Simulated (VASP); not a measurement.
# ZnCu2SnS4: gap against volume and shear, part 4 of 5

How do the gap and the pressure of ZnCu2SnS4 answer to a change of volume or shape? All runs use LDA. Left out of this account: 1 further run (self-consistent run: a reference on another mesh). The start is a computed cell from the Materials Project.

VASP 6.6.1; LDA; plane waves and PAW (Zn, Cu, Sn_d, S).

Still holding for the runs below: Spin-orbit coupling is off here; with elements this heavy it splits and shifts levels by tenths of an eV or more.

So far. Step 4 (Bands, volume times 1.08): There is no gap at this level: valence and conduction bands touch or overlap by little. The pressure is -7.98 GPa. Step 5 (Bands, sheared, principal strains -2.3, +0.5, +1.8 %): At the points sampled the bands stay 0.02 eV apart, which the smearing bridges, so the run fills both edges in part. The path differs from that of the listed cell and a band edge lies off the zone's corner points, so the two gaps may rest on unlike samples.

## Step 6: Bands, volume times 0.96

The cell is compressed evenly, with fractional positions held.

File INCAR:

```
SYSTEM = ZnCu2SnS4
PREC = Accurate
ENCUT = 400
EDIFF = 1E-06
NELM = 100
ISMEAR = -1
SIGMA = 0.05
LREAL = .FALSE.
ALGO = Normal
GGA = CA
NBANDS = 56
LASPH = .TRUE.
LORBIT = 11
LWAVE = .FALSE.
LCHARG = .FALSE.
KPAR = 8
```

File POSCAR:

```
ZnCu2SnS4
1.0
   -2.6620209674      2.6620209674      5.3226661435
    2.6620209674     -2.6620209674      5.3226661435
    2.6620209674      2.6620209674     -5.3226661435
Zn Cu Sn S
1 2 1 4
Direct
    0.0000000000      0.0000000000      0.0000000000
    0.2500000000      0.7500000000      0.5000000000
    0.7500000000      0.2500000000      0.5000000000
    0.5000000000      0.5000000000      0.0000000000
    0.8912229300      0.3752973400      0.0000000000
    0.3752973400      0.8912229300      0.0000000000
    0.6247026600      0.6247026600      0.5159255900
    0.1087770700      0.1087770700      0.4840744100
```

File KPOINTS:

```
Automatic mesh
0
Gamma
8 8 8
0 0 0
```

File KPOINTS_OPT:

```
Line mode
12
Line-mode
Reciprocal
  0.00000000   0.00000000   0.00000000 GAMMA
  0.50000000  -0.50000000   0.00000000 X

  0.50000000  -0.50000000   0.00000000 X
  0.50000000  -0.50000000   0.12506463 Y

  0.50000000  -0.50000000   0.12506463 Y
  0.31253231  -0.31253231   0.31253231 S

  0.31253231  -0.31253231   0.31253231 S
  0.00000000   0.00000000   0.00000000 GAMMA

  0.00000000   0.00000000   0.00000000 GAMMA
  0.50000000   0.50000000  -0.50000000 Z

  0.50000000   0.50000000  -0.50000000 Z
  0.68746769   0.31253231  -0.31253231 S1

  0.68746769   0.31253231  -0.31253231 S1
  0.50000000   0.00000000   0.00000000 N

  0.50000000   0.00000000   0.00000000 N
  0.75000000  -0.25000000  -0.25000000 P

  0.75000000  -0.25000000  -0.25000000 P
  0.87493537   0.12506463  -0.50000000 Y1

  0.87493537   0.12506463  -0.50000000 Y1
  0.50000000   0.50000000  -0.50000000 Z

  0.50000000  -0.50000000   0.00000000 X
  0.75000000  -0.25000000  -0.25000000 P
```

PAW data sets: Zn, Cu, Sn_d and S (LDA family, release 64).

Launch:

```console
> mpirun -np 8 vasp_std
```

The log of the run:

```text
[... set-up lines as in an earlier step ...]
 entering main loop
       N       E                     dE             d eps       ncg     rms          rms(c)
DAV:   1     0.670798952578E+03    0.67080E+03   -0.26048E+04  6936   0.142E+03
DAV:   2     0.825615678071E+02   -0.58824E+03   -0.54761E+03  6632   0.414E+02
DAV:   3    -0.330623309383E+02   -0.11562E+03   -0.11068E+03  7728   0.165E+02
DAV:   4    -0.408008807138E+02   -0.77385E+01   -0.76626E+01  8552   0.460E+01
DAV:   5    -0.411610571771E+02   -0.36018E+00   -0.35993E+00  9600   0.106E+01    0.185E+01
DAV:   6    -0.406969243924E+02    0.46413E+00   -0.27150E+01  9624   0.859E+01    0.129E+01
DAV:   7    -0.384222534817E+02    0.22747E+01   -0.90517E+00  9064   0.720E+01    0.821E+00
DAV:   8    -0.385184739453E+02   -0.96220E-01   -0.18943E+00 10696   0.146E+01    0.329E+00
DAV:   9    -0.384259668951E+02    0.92507E-01   -0.60422E-01  9376   0.136E+01    0.672E-01
DAV:  10    -0.384228037827E+02    0.31631E-02   -0.44269E-02 10384   0.292E+00    0.253E-01
DAV:  11    -0.384232077646E+02   -0.40398E-03   -0.76483E-03 10408   0.598E-01    0.160E-01
DAV:  12    -0.384232283885E+02   -0.20624E-04   -0.52259E-04  9848   0.219E-01    0.797E-02
DAV:  13    -0.384231890420E+02    0.39346E-04   -0.30706E-04  9648   0.295E-01    0.291E-02
DAV:  14    -0.384231871796E+02    0.18624E-05   -0.28492E-05 10400   0.686E-02    0.178E-02
DAV:  15    -0.384231866724E+02    0.50726E-06   -0.40555E-06  8112   0.305E-02
   1 F= -.38423187E+02 E0= -.38422911E+02  d E =-.550801E-03
 Start KPOINTS_OPT (optional k-point list driver)
k-point batch [1-59\132]
       N       E                     dE             ncg
DAV:   1     0.316339346552E+05   -0.32833E+05     7008
DAV:   2    -0.263101034828E+04   -0.34265E+05     6616
DAV:   3    -0.944437071525E+04   -0.68134E+04     7720
DAV:   4    -0.989043632362E+04   -0.44607E+03     8256
DAV:   5    -0.991004596178E+04   -0.19610E+02     9568
DAV:   6    -0.991066413089E+04   -0.61817E+00     9512
DAV:   7    -0.991067623647E+04   -0.12106E-01     9880
DAV:   8    -0.991067656933E+04   -0.33286E-03     9528
DAV:   9    -0.991067657609E+04   -0.67614E-05     6680
DAV:  10    -0.991067657717E+04   -0.10768E-05     5360
DAV:  11    -0.991067657768E+04   -0.51671E-06     4768
[...]
k-point batch [119-132\132]
       N       E                     dE             ncg
DAV:   1     0.759289399384E+05   -0.15382E+05     1672
DAV:   2     0.677917276081E+05   -0.81372E+04     1568
DAV:   3     0.661511118471E+05   -0.16406E+04     1808
DAV:   4     0.660416205973E+05   -0.10949E+03     1960
DAV:   5     0.660367567663E+05   -0.48638E+01     2304
DAV:   6     0.660366316470E+05   -0.12512E+00     2248
DAV:   7     0.660366280627E+05   -0.35843E-02     2424
DAV:   8     0.660366279964E+05   -0.66337E-04     2224
DAV:   9     0.660366279944E+05   -0.19775E-05     1568
DAV:  10     0.660366279941E+05   -0.27718E-06     1232
```

Wall time 3.4 min (8 MPI ranks of Intel Xeon Platinum 8259CL at 2.50GHz (Skylake/Cascade Lake), shared host); peak memory 5.1 GiB.

OUTCAR, selected parts (step 6):

```text
   ENCUT  =  400.0 eV  29.40 Ry    5.42 a.u.  10.63 10.63 10.63*2*pi/ulx,y,z

   NELECT =      72.0000    total number of electrons

 E-fermi :   5.4944

 k-point     1 :       0.0000    0.0000    0.0000
  band No.  band energies     occupation
    ...
     33       3.4994      2.00000
     34       5.2139      1.99271
     35       5.3612      1.86989
     36       5.3612      1.86989
     37       5.5140      0.80718
     38       7.1263      0.00000
     39       8.4470      0.00000
     40       8.9753      0.00000
     41       8.9753      0.00000
     42       9.4203      0.00000
    ...

  Total       -0.0676099     -0.0676099      0.1581844      0.0000000      0.0000000      0.0000000
  in kB       -0.7179740     -0.7179740      1.6798178      0.0000000      0.0000000      0.0000000
  external PRESSURE =       0.0812899 kB  Pullay stress =       0.0000000 kB

 POSITION                                       TOTAL-FORCE (eV/Angst)
 -----------------------------------------------------------------------------------
      0.00000      0.00000      0.00000         0.000000     -0.000000     -0.000000
      2.66202      0.00000      2.66133         0.000000     -0.000000     -0.000000
      0.00000      2.66202      2.66133         0.000000     -0.000000     -0.000000
      0.00000      0.00000      5.32267         0.000000     -0.000000     -0.000000
     -1.37340      1.37340      6.74126        -0.122489      0.122489      0.246030
      1.37340     -1.37340      6.74126         0.122489     -0.122489      0.246030
      1.37340      1.37340      3.90407         0.122489      0.122489     -0.246030
      1.28862      1.28862     -1.41860        -0.122489     -0.122489     -0.246030
 -----------------------------------------------------------------------------------
    total drift:                               -0.000005     -0.000005     -0.000004

  FREE ENERGIE OF THE ION-ELECTRON SYSTEM (eV)
  ---------------------------------------------------
  free  energy   TOTEN  =       -38.4231866724 eV

  energy  without entropy=      -38.4226358710  energy(sigma->0) =      -38.42291127

[... 3 parts as in an earlier step ...]

[... 13 further parts left out ...]
```

Numbers from this step:

* SCF cycles: 15
* irreducible k-points: 59
* symmetry operations: 8
* free energy (TOTEN): -38.42 eV
* energy at zero smearing: -38.42 eV
* Fermi energy: 5.494 eV
* pressure: 0.008129 GPa
* metallic: no
* least gap on mesh and path: 0.1524 eV
* least direct gap on mesh and path: 0.1524 eV
* valence top at k: 0, 0, 0
* conduction bottom at k: 0, 0, 0
* least direct gap at k: 0, 0, 0

Electronic bands along the path, in eV, zero at the valence-band top; v1 is the highest filled band, c1 the lowest empty one:

```
          point     v4     v3     v2     v1    c1    c2    c3    c4
              Γ  -1.86  -0.15   0.00   0.00  0.15  1.76  3.09  3.61
0.45 of the way  -1.33  -1.30  -0.84  -0.16  1.17  2.69  3.23  3.67
              X  -1.51  -0.59  -0.58  -0.49  0.56  2.56  2.73  4.18
0.55 of the way  -1.47  -0.69  -0.65  -0.50  0.67  2.75  2.80  4.13
              Y  -1.38  -0.89  -0.77  -0.54  0.88  2.93  3.07  3.92
0.55 of the way  -1.40  -1.27  -0.96  -0.63  1.45  2.68  3.25  3.48
              S  -1.54  -1.47  -1.00  -0.63  1.67  2.27  3.23  3.68
0.55 of the way  -1.47  -0.94  -0.67  -0.54  1.38  2.81  3.19  3.39
              Γ  -1.86  -0.15   0.00   0.00  0.15  1.76  3.09  3.61
0.55 of the way  -1.79  -1.11  -0.44  -0.44  1.15  1.90  2.48  2.48
              Z  -1.62  -1.44  -0.77  -0.77  1.28  1.80  1.80  1.97
0.45 of the way  -1.64  -1.28  -1.01  -0.68  1.41  1.91  2.20  2.46
             S1  -1.54  -1.47  -1.00  -0.63  1.67  2.27  3.23  3.68
0.55 of the way  -1.47  -1.28  -1.17  -0.64  1.74  2.71  3.36  3.86
              N  -1.38  -1.32  -0.97  -0.88  1.79  3.11  3.46  3.90
0.45 of the way  -1.13  -1.06  -0.90  -0.84  1.35  2.80  3.58  3.61
              P  -1.17  -1.17  -0.55  -0.52  0.85  2.38  3.58  3.58
0.45 of the way  -1.48  -0.80  -0.64  -0.51  0.76  2.56  3.07  4.01
             Y1  -1.38  -0.89  -0.77  -0.54  0.88  2.93  3.07  3.92
0.45 of the way  -1.49  -1.16  -1.08  -0.68  1.39  2.42  2.63  2.93
              Z  -1.62  -1.44  -0.77  -0.77  1.28  1.80  1.80  1.97
      jump to X  -1.51  -0.59  -0.58  -0.49  0.56  2.56  2.73  4.18
0.45 of the way  -1.49  -0.75  -0.57  -0.50  0.68  2.49  2.95  4.11
              P  -1.17  -1.17  -0.55  -0.52  0.85  2.38  3.58  3.58
```

Of the projections kept (Zn, Cu, Sn, S), the largest for each band there; the rest of the weight can lie on other orbitals:

| point | v4 | v3 | v2 | v1 | c1 | c2 | c3 | c4 |
| --- | --- | --- | --- | --- | --- | --- | --- | --- |
| Γ | Cu 0.89 | Cu 0.48 | Cu 0.57 | Cu 0.57 | S 0.55 | Cu 0.35 | Cu 0.44 | Sn 0.48 |
| X | Cu 0.66 | Cu 0.64 | Cu 0.68 | Cu 0.68 | S 0.47 | Sn 0.38 | Cu 0.46 | Sn 0.49 |
| Y | Cu 0.72 | Cu 0.75 | Cu 0.65 | Cu 0.69 | S 0.51 | Cu 0.37 | S 0.38 | Sn 0.41 |
| S | Cu 0.87 | Cu 0.84 | Cu 0.66 | Cu 0.70 | S 0.55 | Sn 0.38 | Sn 0.43 | Zn 0.42 |
| Γ | Cu 0.89 | Cu 0.48 | Cu 0.57 | Cu 0.57 | S 0.55 | Cu 0.35 | Cu 0.44 | Sn 0.48 |
| Z | Cu 0.86 | Cu 0.82 | Cu 0.73 | Cu 0.73 | S 0.45 | Cu 0.37 | Cu 0.37 | Sn 0.53 |

Force by atom:

```csv
atom,x (eV/Å),y (eV/Å),z (eV/Å),size
Zn1,0.000,0.000,0.000,0.000
Cu2,0.000,0.000,0.000,0.000
Cu3,0.000,0.000,0.000,0.000
Sn4,0.000,0.000,0.000,0.000
S5,-0.122,0.122,0.246,0.301
S6,0.122,-0.122,0.246,0.301
S7,0.122,0.122,-0.246,0.301
S8,-0.122,-0.122,-0.246,0.301
```

The gap is 0.15 eV, direct at Γ. The pressure is 0.01 GPa.

## Step 7: Bands, volume times 0.92

The cell is scaled evenly once more. A prediction first. A parabola through the 4 pressures of evenly scaled cells so far, P = -3.30 -73.9 t +172 t² GPa with t = ln(V/V₁) and V₁ the volume at scale 1, gives 4.05 GPa at t = -0.0834.

INCAR is that of step 6.

POSCAR, as its differences from that of step 6:

```diff
@@ -2,5 +2,5 @@
 1.0
-   -2.6620209674      2.6620209674      5.3226661435
-    2.6620209674     -2.6620209674      5.3226661435
-    2.6620209674      2.6620209674     -5.3226661435
+   -2.6245227195      2.6245227195      5.2476890276
+    2.6245227195     -2.6245227195      5.2476890276
+    2.6245227195      2.6245227195     -5.2476890276
 Zn Cu Sn S
```

KPOINTS is that of step 6.

File KPOINTS_OPT:

```
Line mode
12
Line-mode
Reciprocal
  0.00000000   0.00000000   0.00000000 GAMMA
  0.00000000   0.00000000   0.50000000 X

  0.00000000   0.00000000   0.50000000 X
 -0.12506463   0.12506463   0.50000000 Y

 -0.12506463   0.12506463   0.50000000 Y
 -0.31253231   0.31253231   0.31253231 S

 -0.31253231   0.31253231   0.31253231 S
  0.00000000   0.00000000   0.00000000 GAMMA

  0.00000000   0.00000000   0.00000000 GAMMA
  0.50000000   0.50000000  -0.50000000 Z

  0.50000000   0.50000000  -0.50000000 Z
  0.31253231   0.68746769  -0.31253231 S1

  0.31253231   0.68746769  -0.31253231 S1
  0.00000000   0.50000000   0.00000000 N

  0.00000000   0.50000000   0.00000000 N
  0.25000000   0.25000000   0.25000000 P

  0.25000000   0.25000000   0.25000000 P
  0.50000000   0.50000000  -0.12506463 Y1

  0.50000000   0.50000000  -0.12506463 Y1
  0.50000000   0.50000000  -0.50000000 Z

  0.00000000   0.00000000   0.50000000 X
  0.25000000   0.25000000   0.25000000 P
```

Launch:

```console
> mpirun -np 8 vasp_std
```

The log of the run:

```text
[... set-up lines as in an earlier step ...]
 entering main loop
       N       E                     dE             d eps       ncg     rms          rms(c)
DAV:   1     0.674001561373E+03    0.67400E+03   -0.25998E+04  6984   0.143E+03
DAV:   2     0.830639316174E+02   -0.59094E+03   -0.54907E+03  6632   0.417E+02
DAV:   3    -0.332195654223E+02   -0.11628E+03   -0.11154E+03  7728   0.166E+02
DAV:   4    -0.408440802231E+02   -0.76245E+01   -0.75529E+01  8464   0.459E+01
DAV:   5    -0.412058862757E+02   -0.36181E+00   -0.36158E+00  9608   0.106E+01    0.194E+01
DAV:   6    -0.405619573523E+02    0.64393E+00   -0.26796E+01  9584   0.883E+01    0.133E+01
DAV:   7    -0.383365344213E+02    0.22254E+01   -0.92427E+00  9072   0.741E+01    0.874E+00
DAV:   8    -0.384306133730E+02   -0.94079E-01   -0.18558E+00 10640   0.138E+01    0.329E+00
DAV:   9    -0.383374930251E+02    0.93120E-01   -0.53627E-01  9336   0.133E+01    0.660E-01
DAV:  10    -0.383365305558E+02    0.96247E-03   -0.41378E-02 10448   0.232E+00    0.284E-01
DAV:  11    -0.383366262477E+02   -0.95692E-04   -0.67878E-03 11096   0.741E-01    0.164E-01
DAV:  12    -0.383366460963E+02   -0.19849E-04   -0.58437E-04  9616   0.155E-01    0.700E-02
DAV:  13    -0.383366270791E+02    0.19017E-04   -0.13859E-04  9576   0.142E-01    0.216E-02
DAV:  14    -0.383366254136E+02    0.16654E-05   -0.97311E-06  9344   0.231E-02    0.171E-02
DAV:  15    -0.383366244784E+02    0.93523E-06   -0.29649E-06  7048   0.311E-02
   1 F= -.38336624E+02 E0= -.38336533E+02  d E =-.183011E-03
 Start KPOINTS_OPT (optional k-point list driver)
k-point batch [1-59\132]
       N       E                     dE             ncg
DAV:   1     0.333475569478E+05   -0.32210E+05     7016
DAV:   2    -0.114722602032E+04   -0.34495E+05     6656
DAV:   3    -0.797960918559E+04   -0.68324E+04     7712
DAV:   4    -0.842130277925E+04   -0.44169E+03     8216
DAV:   5    -0.844070233324E+04   -0.19400E+02     9504
DAV:   6    -0.844137906070E+04   -0.67673E+00     9504
DAV:   7    -0.844139152927E+04   -0.12469E-01     9960
DAV:   8    -0.844139186332E+04   -0.33405E-03     9432
DAV:   9    -0.844139186978E+04   -0.64623E-05     6688
DAV:  10    -0.844139187089E+04   -0.11076E-05     5344
DAV:  11    -0.844139187144E+04   -0.54839E-06     4792
[...]
k-point batch [119-132\132]
       N       E                     dE             ncg
DAV:   1     0.762840086460E+05   -0.15331E+05     1696
DAV:   2     0.681425329619E+05   -0.81415E+04     1576
DAV:   3     0.665217565466E+05   -0.16208E+04     1784
DAV:   4     0.664168626464E+05   -0.10489E+03     2000
DAV:   5     0.664124241909E+05   -0.44385E+01     2264
DAV:   6     0.664122983352E+05   -0.12586E+00     2304
DAV:   7     0.664122956918E+05   -0.26434E-02     2360
DAV:   8     0.664122956219E+05   -0.69886E-04     2304
DAV:   9     0.664122956206E+05   -0.13743E-05     1512
DAV:  10     0.664122956203E+05   -0.24904E-06     1272
```

Run time: 2.6 min. Hardware: 8 MPI ranks; peak memory 4.8 GiB; 21 min of CPU time.

Parts of OUTCAR (step 7):

```text
   ENCUT  =  400.0 eV  29.40 Ry    5.42 a.u.  10.48 10.48 10.48*2*pi/ulx,y,z

   NELECT =      72.0000    total number of electrons

 E-fermi :   6.0682

 k-point     1 :       0.0000    0.0000    0.0000
  band No.  band energies     occupation
    ...
     32       3.7201      2.00000
     33       3.8640      2.00000
     34       5.7078      1.99852
     35       5.8676      1.96446
     36       5.8676      1.96446
     37       6.1809      0.19005
     38       7.6022      0.00000
     39       9.0001      0.00000
     40       9.5300      0.00000
     41       9.5300      0.00000
    ...

  Total        3.7435490      3.7435490      3.9778035      0.0000000      0.0000000      0.0000000
  in kB       41.4825412     41.4825412     44.0783326      0.0000000      0.0000000      0.0000000
  external PRESSURE =      42.3478050 kB  Pullay stress =       0.0000000 kB

 POSITION                                       TOTAL-FORCE (eV/Angst)
 -----------------------------------------------------------------------------------
      0.00000      0.00000      0.00000        -0.000000      0.000000      0.000000
      2.62452      0.00000      2.62384         0.000000      0.000000      0.000000
      0.00000      2.62452      2.62384         0.000000     -0.000000      0.000000
      0.00000      0.00000      5.24769        -0.000000      0.000000      0.000000
     -1.35406      1.35406      6.64630        -0.196423      0.196423      0.318704
      1.35406     -1.35406      6.64630         0.196423     -0.196423      0.318704
      1.35406      1.35406      3.84907         0.196423      0.196423     -0.318704
      1.27046      1.27046     -1.39862        -0.196423     -0.196423     -0.318704
 -----------------------------------------------------------------------------------
    total drift:                                0.000013      0.000013      0.000012

  FREE ENERGIE OF THE ION-ELECTRON SYSTEM (eV)
  ---------------------------------------------------
  free  energy   TOTEN  =       -38.3366244784 eV

  energy  without entropy=      -38.3364414670  energy(sigma->0) =      -38.33653297

[... 2 parts as in an earlier step ...]

[... 14 further parts left out ...]
```

Numbers from this step:

| Property | Result |
| --- | --- |
| free energy (TOTEN) | -38.34 eV |
| energy at zero smearing | -38.34 eV |
| Fermi energy | 6.068 eV |
| pressure | 4.235 GPa |
| least gap on mesh and path | 0.3125 eV |
| least direct gap on mesh and path | 0.3127 eV |

The electronic bands at the labelled points (eV, zero at the valence-band top; v1 is the highest filled band, c1 the lowest empty one):

```
          point     v4     v3     v2     v1    c1    c2    c3    c4
              Γ  -2.00  -0.16   0.00   0.00  0.31  1.73  3.13  3.66
0.45 of the way  -1.41  -1.40  -0.91  -0.18  1.32  2.70  3.34  3.75
              X  -1.61  -0.65  -0.64  -0.54  0.69  2.65  2.80  4.27
0.45 of the way  -1.58  -0.72  -0.69  -0.55  0.77  2.79  2.85  4.24
              Y  -1.48  -0.97  -0.82  -0.60  1.01  3.01  3.21  4.00
0.45 of the way  -1.47  -1.31  -0.99  -0.69  1.51  2.84  3.35  3.56
              S  -1.67  -1.59  -1.05  -0.68  1.83  2.25  3.28  3.79
0.55 of the way  -1.58  -0.97  -0.72  -0.58  1.55  2.81  3.26  3.42
              Γ  -2.00  -0.16   0.00   0.00  0.31  1.73  3.13  3.66
0.45 of the way  -2.00  -0.98  -0.36  -0.36  1.17  1.83  2.73  2.73
              Z  -1.76  -1.50  -0.85  -0.85  1.38  1.76  1.76  1.95
0.55 of the way  -1.77  -1.28  -1.21  -0.72  1.57  1.92  2.34  2.68
             S1  -1.67  -1.59  -1.05  -0.68  1.83  2.25  3.28  3.79
0.45 of the way  -1.61  -1.43  -1.21  -0.67  1.91  2.59  3.40  3.96
              N  -1.49  -1.42  -1.05  -0.94  1.99  3.16  3.51  4.01
0.55 of the way  -1.25  -1.16  -0.89  -0.82  1.38  2.81  3.59  3.69
              P  -1.27  -1.27  -0.61  -0.58  1.00  2.47  3.68  3.68
0.45 of the way  -1.60  -0.87  -0.71  -0.56  0.91  2.67  3.15  4.12
             Y1  -1.48  -0.97  -0.82  -0.60  1.01  3.01  3.21  4.00
0.45 of the way  -1.62  -1.21  -1.17  -0.75  1.53  2.40  2.62  2.97
              Z  -1.76  -1.50  -0.85  -0.85  1.38  1.76  1.76  1.95
      jump to X  -1.61  -0.65  -0.64  -0.54  0.69  2.65  2.80  4.27
0.45 of the way  -1.62  -0.82  -0.63  -0.55  0.82  2.58  3.02  4.21
              P  -1.27  -1.27  -0.61  -0.58  1.00  2.47  3.68  3.68
```

Of the projections kept (Zn, Cu, Sn, S), the largest for each band there; the rest of the weight can lie on other orbitals:

| point | v4 | v3 | v2 | v1 | c1 | c2 | c3 | c4 |
| --- | --- | --- | --- | --- | --- | --- | --- | --- |
| Γ | Cu 0.88 | S 0.47 | Cu 0.55 | Cu 0.55 | S 0.56 | Cu 0.38 | Cu 0.50 | Sn 0.47 |
| X | Cu 0.63 | Cu 0.66 | Cu 0.63 | Cu 0.67 | S 0.46 | Sn 0.40 | Cu 0.47 | Sn 0.49 |
| Y | Cu 0.69 | Cu 0.74 | Cu 0.64 | Cu 0.67 | S 0.50 | Cu 0.38 | S 0.37 | Sn 0.40 |
| S | Cu 0.87 | Cu 0.83 | Cu 0.65 | Cu 0.69 | S 0.53 | Sn 0.35 | Sn 0.41 | Zn 0.41 |
| Γ | Cu 0.88 | S 0.47 | Cu 0.55 | Cu 0.55 | S 0.56 | Cu 0.38 | Cu 0.50 | Sn 0.47 |
| Z | Cu 0.86 | Cu 0.81 | Cu 0.72 | Cu 0.72 | S 0.43 | Cu 0.38 | Cu 0.38 | Sn 0.53 |

Force by atom:

| atom | x (eV/Å) | y (eV/Å) | z (eV/Å) | size |
| --- | --- | --- | --- | --- |
| Zn1 | 0.000 | 0.000 | 0.000 | 0.000 |
| Cu2 | 0.000 | 0.000 | 0.000 | 0.000 |
| Cu3 | 0.000 | 0.000 | 0.000 | 0.000 |
| Sn4 | 0.000 | 0.000 | 0.000 | 0.000 |
| S5 | -0.196 | 0.196 | 0.319 | 0.423 |
| S6 | 0.196 | -0.196 | 0.319 | 0.423 |
| S7 | 0.196 | 0.196 | -0.319 | 0.423 |
| S8 | -0.196 | -0.196 | -0.319 | 0.423 |

The gap is 0.31 eV, direct at Γ. The pressure is 4.23 GPa. The parabola predicted 4.05 GPa, -0.18 GPa off.

[end of part 4 of 5]

[Lines on the potential files, build, host, timing and source positions are cut from VASP's logs without a mark.]

[Logs are printed without paths, hosts, clocks, repeated set-up lines and the standing remarks that a program may print on its own settings, such as how far it seeks lower states.]

[Hosts, paths, dates, database ids (printed as entryN), source tags and the programs' standing remarks are cut or masked in the printed files.]

[A measured line is paired with the nearest computed mode of its activity, which favours agreement.]

[In band tables of VASP the shares of atoms and orbitals are scaled to a sum of 1 inside the atoms' spheres.]
